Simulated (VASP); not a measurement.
# IrPt (R-3m) in VASP: further runs

IrPt is run at these levels: PBEsol; tasks: single point.

All numbers are computed with VASP 6.6.1; they aren't measurements. Logs are shortened: lines on timing, memory, paths and dates and some standing lists are left out, and cuts for length are marked.

**1. The cell of the first run**

Symmetry: R-3m, No. 166, trigonal system. Conventional cell: a = 2.785 Å, b = 2.785 Å, c = 13.499 Å, α = 90.00°, β = 90.00°, γ = 120.00°. Ir (site symmetry -3m) has 6 Pt at 2.77 Å and 6 Ir at 2.78 Å within 3.6 Å. Within 3.6 Å of Pt (site symmetry -3m) lie 6 Ir at 2.77 Å and 6 Pt at 2.78 Å.

**2. Single point, PBEsol**

Contents of INCAR:

```
SYSTEM = IrPt
PREC = Accurate
ENCUT = 520
EDIFF = 1E-7
ISMEAR = 0
SIGMA = 0.15
LREAL = .False.
LASPH = .True.
NELM = 100
ALGO = Normal
ISIF = 2
LWAVE = .False.
LCHARG = .False.
GGA = PS
NBANDS = 16
```

Contents of KPOINTS:

```
Automatic mesh
0
Gamma
  12 12 12
  0 0 0
```

Contents of POSCAR:

```
IrPt
1.0
    1.3924249017      0.8039168918      4.4996969227
   -1.3924249017      0.8039168918      4.4996969227
    0.0000000000     -1.6078337837      4.4996969227
Ir Pt
1 1
Direct
    0.0000000000      0.0000000000      0.0000000000
    0.5000000000      0.5000000000      0.5000000000
```

Potentials or basis: VASP PAW PBE potentials, release 64 (Ir, Pt).

On the command line:

```bash
> cat potpaw_PBE.64/Ir/POTCAR potpaw_PBE.64/Pt/POTCAR > POTCAR
> mpirun -np 1 vasp_std > vasp.out
```

OUTCAR:

```text
SYSTEM = IrPt
   PREC = Accurate
   ENCUT = 520
   EDIFF = 1E-7
   ISMEAR = 0
   LREAL = .False.
   LASPH = .True.
   NELM = 100
   ISIF = 2
   GGA = PS

 ion  position               nearest neighbor table
   1  0.000  0.000  0.000-   2 2.77   2 2.77   2 2.77   2 2.77   2 2.77   2 2.77
   2  0.500  0.500  0.500-   1 2.77   1 2.77   1 2.77   1 2.77   1 2.77   1 2.77

  LATTYP: Found a trigonal (rhomboedric) cell.
 ALAT       =     4.7783262626
 COS(alpha) =     0.8301670479

  Lattice vectors:

 A1 = (   1.3924249017,   0.8039168918,   4.4996969227)
 A2 = (  -1.3924249017,   0.8039168918,   4.4996969227)
 A3 = (   0.0000000000,  -1.6078337837,   4.4996969227)

Analysis of symmetry for initial positions (statically):
=====================================================================
 Subroutine PRICEL returns:
 Original cell was already a primitive cell.

 Routine SETGRP: Setting up the symmetry group for a
 trigonal (rhombohedral) supercell.

 Subroutine GETGRP returns: Found 12 space group operations
 (whereof 12 operations were pure point group operations)
 out of a pool of 12 trial point group operations.

The static configuration has the point symmetry D_3d.

Analysis of symmetry for dynamics (positions and initial velocities):
=====================================================================
 Subroutine PRICEL returns:
 Original cell was already a primitive cell.

 Routine SETGRP: Setting up the symmetry group for a
 trigonal (rhombohedral) supercell.

 Subroutine GETGRP returns: Found 12 space group operations
 (whereof 12 operations were pure point group operations)
 out of a pool of 12 trial point group operations.

The dynamic configuration has the point symmetry D_3d.

 Subroutine INISYM returns: Found 12 space group operations
 (whereof 12 operations are pure point group operations),
 and found     1 'primitive' translations

----------------------------------------------------------------------------------------

                                     Primitive cell

  volume of cell :      30.2216

  direct lattice vectors                    reciprocal lattice vectors
     1.392424902  0.803916892  4.499696923     0.359085793  0.207318279  0.074079063
    -1.392424902  0.803916892  4.499696923    -0.359085793  0.207318279  0.074079063
     0.000000000 -1.607833784  4.499696923     0.000000000 -0.414636558  0.074079063

  length of vectors
     4.778326263  4.778326263  4.778326263     0.421202069  0.421202069  0.421202069

  position of ions in fractional coordinates (direct lattice)
     0.000000000  0.000000000  0.000000000
     0.500000000  0.500000000  0.500000000

  ion indices of the primitive-cell ions
   primitive index   ion index
                 1           1
                 2           2

----------------------------------------------------------------------------------------

 KPOINTS: Automatic mesh

Automatic generation of k-mesh.
 Grid dimensions read from file:
 generate k-points for:   12   12   12

 Generating k-lattice:

  Cartesian coordinates                     Fractional coordinates (reciprocal lattice)
     0.029923816  0.017276523  0.006173255     0.083333333  0.000000000 -0.000000000
    -0.029923816  0.017276523  0.006173255     0.000000000  0.083333333 -0.000000000
     0.000000000 -0.034553047  0.006173255    -0.000000000 -0.000000000  0.083333333

  Length of vectors
     0.035100172  0.035100172  0.035100172

  Shift w.r.t. Gamma in fractional coordinates (k-lattice)
     0.000000000  0.000000000  0.000000000

 Subroutine IBZKPT returns following result:
 ===========================================

 Found    189 irreducible k-points:

 Following reciprocal coordinates:
            Coordinates               Weight
  0.000000  0.000000  0.000000      1.000000
  0.083333 -0.000000 -0.000000      6.000000
  0.166667  0.000000  0.000000      6.000000
  0.250000  0.000000  0.000000      6.000000
  0.333333 -0.000000  0.000000      6.000000
  0.416667  0.000000  0.000000      6.000000
[... 16 lines left out ...]
  0.500000  0.166667  0.000000     12.000000
 -0.416667  0.166667  0.000000     12.000000
 [... further k-points ...]
   k-points           NKPTS =    189   k-points in BZ     NKDIM =    189   number of bands    NBANDS=     16
   number of dos      NEDOS =    301   number of ions     NIONS =      2
   total plane-waves  NPLWV =  46656
   dimension x,y,z NGX =    36 NGY =   36 NGZ =   36
   dimension x,y,z NGXF=    72 NGYF=   72 NGZF=   72
   ions per type =               1   1
   NGX,Y,Z   is equivalent  to a cutoff of  12.53, 12.53, 12.53 a.u.
   NGXF,Y,Z  is equivalent  to a cutoff of  25.05, 25.05, 25.05 a.u.
 SYSTEM =  IrPt
   PREC   = accura    normal or accurate (medium, high low for compatibility)
   ISTART =      0    job   : 0-new  1-cont  2-samecut
   ICHARG =      2    charge: 1-file 2-atom 10-const
   ISPIN  =      1    spin polarized calculation?
   LNONCOLLINEAR =      F non collinear calculations
   LSORBIT =      F    spin-orbit coupling
   LASPH  =      T    aspherical Exc in radial PAW
   ENCUT  =  520.0 eV  38.22 Ry    6.18 a.u.   8.88  8.88  8.88*2*pi/ulx,y,z
   NELM   =    100;   NELMIN=  2; NELMDL= -5     # of ELM steps
   EDIFF  = 0.1E-06   stopping-criterion for ELM
   LREAL  =      F    real-space projection
   EDIFFG = 0.1E-05   stopping-criterion for IOM
   NSW    =      0    number of steps for IOM
   IBRION =     -1    ionic relax: 0-MD 1-quasi-New 2-CG
   NFREE  =      0    steps in history (QN), initial steepest desc. (CG)
   ISIF   =      2    stress and relaxation
   ISYM   =      2    0-nonsym 1-usesym 2-fastsym
   POTIM  = 0.5000    time-step for ionic-motion
   TEBEG  =    0.0;   TEEND  =   0.0 temperature during run
   PSTRESS=    0.0 pullay stress
   NELECT =      19.0000    total number of electrons
   NUPDOWN=      -1.0000    fix difference up-down
   EMIN   =  10.00;   EMAX   =-10.00  energy-range for DOS
   EFERMI =   0.00;   METHOD = LEGACY
   ISMEAR =     0;   SIGMA  =   0.15  broadening in eV -4-tet -1-fermi 0-gaus
   EFERMI_NEDOS =   21; number of points for ismear=-14 and -15
   IALGO  =     38    algorithm
   IMIX   =      4    mixing-type and parameters
     AMIX     =   0.40;   BMIX     =  1.00
     AMIX_MAG =   1.60;   BMIX_MAG =  1.00
  volume/ion in A,a.u.               =      15.11       101.97
  Fermi-wavevector in a.u.,A,eV,Ry     =   1.402448  2.650243 26.760774  1.966861
  Thomas-Fermi vector in A             =   2.525209
   LORBIT       =      0    0 simple, 1 ext, 2 COOP (PROOUT), +10 PAW based schemes
   GGA     = PS    functional components
   LHFCALC =     F    Hartree Fock is set to
   AEXX    =    0.0000 exact exchange contribution
   IVDW    =     0    specifies the selected vdW correction
   LEPSILON=     F    determine dielectric tensor
   LRPA    =     F    only Hartree local field effects (RPA)
 non-spin polarized calculation
 Gauss-broadening in eV      SIGMA  =   0.15
  energy-cutoff  :      520.00
  volume of cell :       30.22
 maximum number of plane-waves:       825
   NGX = 17   NGY = 17   NGZ = 17

 number of electron      19.0000001 magnetization

 Free energy of the ion-electron system (eV)
  ---------------------------------------------------
  ext. energy  EPLUGINS =         0.00000000
  ---------------------------------------------------
  free energy    TOTEN  =       -16.59229304 eV

  energy without entropy =      -16.56106746  energy(sigma->0) =      -16.57668025

 E-fermi :  10.1146     XC(G=0): -13.6682

 val. band max:       10.1131742403   @ k =   0.4167   0.1667   0.0833
 cond. band min:      10.1254780660   @ k =  -0.3333   0.0833  -0.0000
 fundamental gap:      0.0123038258
 Fermi energy:        10.1146179743

 k-point     1 :       0.0000    0.0000    0.0000
  band No.  band energies     occupation
      1      -0.2874      2.00000
      2       2.7095      2.00000
      3       6.1568      2.00000
      4       6.1568      2.00000
      5       6.5062      2.00000
      6       6.5206      2.00000
[... 8 lines left out ...]
     15      24.6215      0.00000
     16      28.9503      0.00000

 k-point     2 :       0.0833   -0.0000   -0.0000
  band No.  band energies     occupation
      1      -0.0307      2.00000
      2       2.9337      2.00000
      3       6.0084      2.00000
      4       6.3150      2.00000
      5       6.3338      2.00000
      6       6.6168      2.00000
[... 8 lines left out ...]
     15      25.0334      0.00000
     16      28.1375      0.00000

 k-point     3 :       0.1667    0.0000    0.0000
  band No.  band energies     occupation
      1       0.7012      2.00000
      2       3.5351      2.00000
      3       5.6412      2.00000
      4       5.8843      2.00000
      5       6.7106      2.00000
      6       6.8750      2.00000
[... 8 lines left out ...]
     15      26.1062      0.00000
     16      26.8065      0.00000

 k-point     4 :       0.2500    0.0000    0.0000
  band No.  band energies     occupation
      1       1.7733      2.00000
      2       4.1799      2.00000
      3       5.3346      2.00000
      4       5.4052      2.00000
      5       6.4722      2.00000
      6       7.0536      2.00000
[... 8 lines left out ...]
     15      25.2119      0.00000
     16      27.2529      0.00000

 k-point     5 :       0.3333   -0.0000    0.0000
  band No.  band energies     occupation
      1       2.8869      2.00000
      2       4.2453      2.00000
      3       5.0134      2.00000
      4       5.3357      2.00000
      5       6.2845      2.00000
      6       6.6859      2.00000
[... 8 lines left out ...]
     15      23.0332      0.00000
     16      26.8179      0.00000

 k-point     6 :       0.4167    0.0000    0.0000
  band No.  band energies     occupation
      1       3.5563      2.00000
      2       4.0847      2.00000
      3       4.8331      2.00000
      4       5.2505      2.00000
      5       6.2157      2.00000
      6       6.8189      2.00000
[... 8 lines left out ...]
     15      22.1794      0.00000
     16      25.8883      0.00000

 k-point     7 :       0.5000    0.0000    0.0000
  band No.  band energies     occupation
      1       3.6974      2.00000
      2       4.0219      2.00000
      3       4.7770      2.00000
      4       5.2243      2.00000
      5       6.2903      2.00000
      6       6.8702      2.00000
[... 8 lines left out ...]
     15      24.2746      0.00000
     16      24.6725      0.00000

 k-point     8 :       0.0833    0.0833   -0.0000
  band No.  band energies     occupation
      1      -0.0079      2.00000
      2       2.9318      2.00000
      3       6.0134      2.00000
      4       6.3151      2.00000
      5       6.3498      2.00000
      6       6.6101      2.00000
[... 8 lines left out ...]
     15      25.0649      0.00000
     16      28.2176      0.00000

 k-point     9 :       0.1667    0.0833    0.0000
  band No.  band energies     occupation
      1       0.5069      2.00000
      2       3.3483      2.00000
      3       5.7388      2.00000
      4       6.0290      2.00000
      5       6.5975      2.00000
      6       6.8110      2.00000
[... 8 lines left out ...]
     15      25.8278      0.00000
     16      26.8540      0.00000
[... 172 lines left out ...]
 k-point    19 :       0.1667    0.1667    0.0000
  band No.  band energies     occupation
      1       0.7663      2.00000
      2       3.4762      2.00000
      3       5.6456      2.00000
      4       5.9784      2.00000
      5       6.6145      2.00000
      6       6.8132      2.00000
[... 8 lines left out ...]
     15      25.9291      0.00000
     16      26.0903      0.00000

 k-point    20 :       0.2500    0.1667    0.0000
  band No.  band energies     occupation
      1       1.4440      2.00000
      2       3.9113      2.00000
      3       5.3194      2.00000
      4       5.6864      2.00000
      5       6.4680      2.00000
      6       6.7321      2.00000
[... 8 lines left out ...]
     15      25.0976      0.00000
     16      25.3184      0.00000

 k-point    21 :       0.3333    0.1667    0.0000
  band No.  band energies     occupation
      1       2.4326      2.00000
      2       4.5572      2.00000
      3       5.0137      2.00000
      4       5.2876      2.00000
      5       5.8894      2.00000
      6       6.5381      2.00000
[... 8 lines left out ...]
     15      23.7754      0.00000
     16      24.9278      0.00000

 k-point    22 :       0.4167    0.1667    0.0000
  band No.  band energies     occupation
      1       3.5138      2.00000
      2       4.7238      2.00000
      3       4.9039      2.00000
      4       5.2594      2.00000
      5       5.5836      2.00000
      6       6.0594      2.00000
[... 8 lines left out ...]
     15      22.4431      0.00000
     16      24.3987      0.00000

 k-point    23 :       0.5000    0.1667    0.0000
  band No.  band energies     occupation
      1       4.2839      2.00000
      2       4.6102      2.00000
      3       4.8302      2.00000
      4       4.9707      2.00000
      5       5.7349      2.00000
      6       6.0443      2.00000
[... 8 lines left out ...]
     15      22.5354      0.00000
     16      23.0372      0.00000

 k-point    24 :      -0.4167    0.1667    0.0000
  band No.  band energies     occupation
      1       4.3247      2.00000
      2       4.4559      2.00000
      3       4.8354      2.00000
      4       5.1846      2.00000
      5       5.9219      2.00000
      6       6.0107      2.00000
[... 8 lines left out ...]
     15      21.3917      0.00000
     16      23.1664      0.00000

 [... further k-points ...]

------------------------ aborting loop because EDIFF is reached ----------------------------------------

  FORCE on cell =-STRESS in cart. coord.  units (eV):
  Direction    XX          YY          ZZ          XY          YZ          ZX
  --------------------------------------------------------------------------------------
  -------------------------------------------------------------------------------------
  Total       -2.1395161     -2.1395161     -2.3964571     -0.0000000      0.0000000      0.0000000
  in kB     -113.4249752   -113.4249752   -127.0465265     -0.0000000      0.0000000      0.0000000
  external PRESSURE =    -117.9654923 kB  Pullay stress =       0.0000000 kB

 VOLUME and BASIS-vectors are now :
 -----------------------------------------------------------------------------
  energy-cutoff  :      520.00
  volume of cell :       30.22
      direct lattice vectors                 reciprocal lattice vectors
     1.392424902  0.803916892  4.499696923     0.359085793  0.207318279  0.074079063
    -1.392424902  0.803916892  4.499696923    -0.359085793  0.207318279  0.074079063
     0.000000000 -1.607833784  4.499696923     0.000000000 -0.414636558  0.074079063

 POSITION                                       TOTAL-FORCE (eV/Angst)
 -----------------------------------------------------------------------------------
      0.00000      0.00000      0.00000         0.000000      0.000000      0.000000
      0.00000     -0.00000      6.74955         0.000000     -0.000000      0.000000
 -----------------------------------------------------------------------------------
    total drift:                                0.000000     -0.000000      0.000000

  FREE ENERGIE OF THE ION-ELECTRON SYSTEM (eV)
  ---------------------------------------------------
  free  energy   TOTEN  =       -16.5922930431 eV

  energy  without entropy=      -16.5610674623  energy(sigma->0) =      -16.57668025
```

Wall time 4.2 min (1 thread of Intel Xeon 8259CL, shared host); peak memory 0.29 GiB.

What came out:

```
Free energy            : -16.5923 eV
Pressure               : -11.8 GPa
Band gap on the k mesh : zero (an odd number of electrons rules out a gap without spin polarisation)
```

Stress tensor (GPa, compression positive):
```
-11.34   0.00   0.00
  0.00 -11.34   0.00
  0.00   0.00 -12.70
```

Caveat: the cell stands under tension; the PAW data sets were made with another functional, which shifts forces and pressure a little; spin-orbit coupling is left out, which moves the levels of the heavy elements.

(Continued in part 2 of 2.)
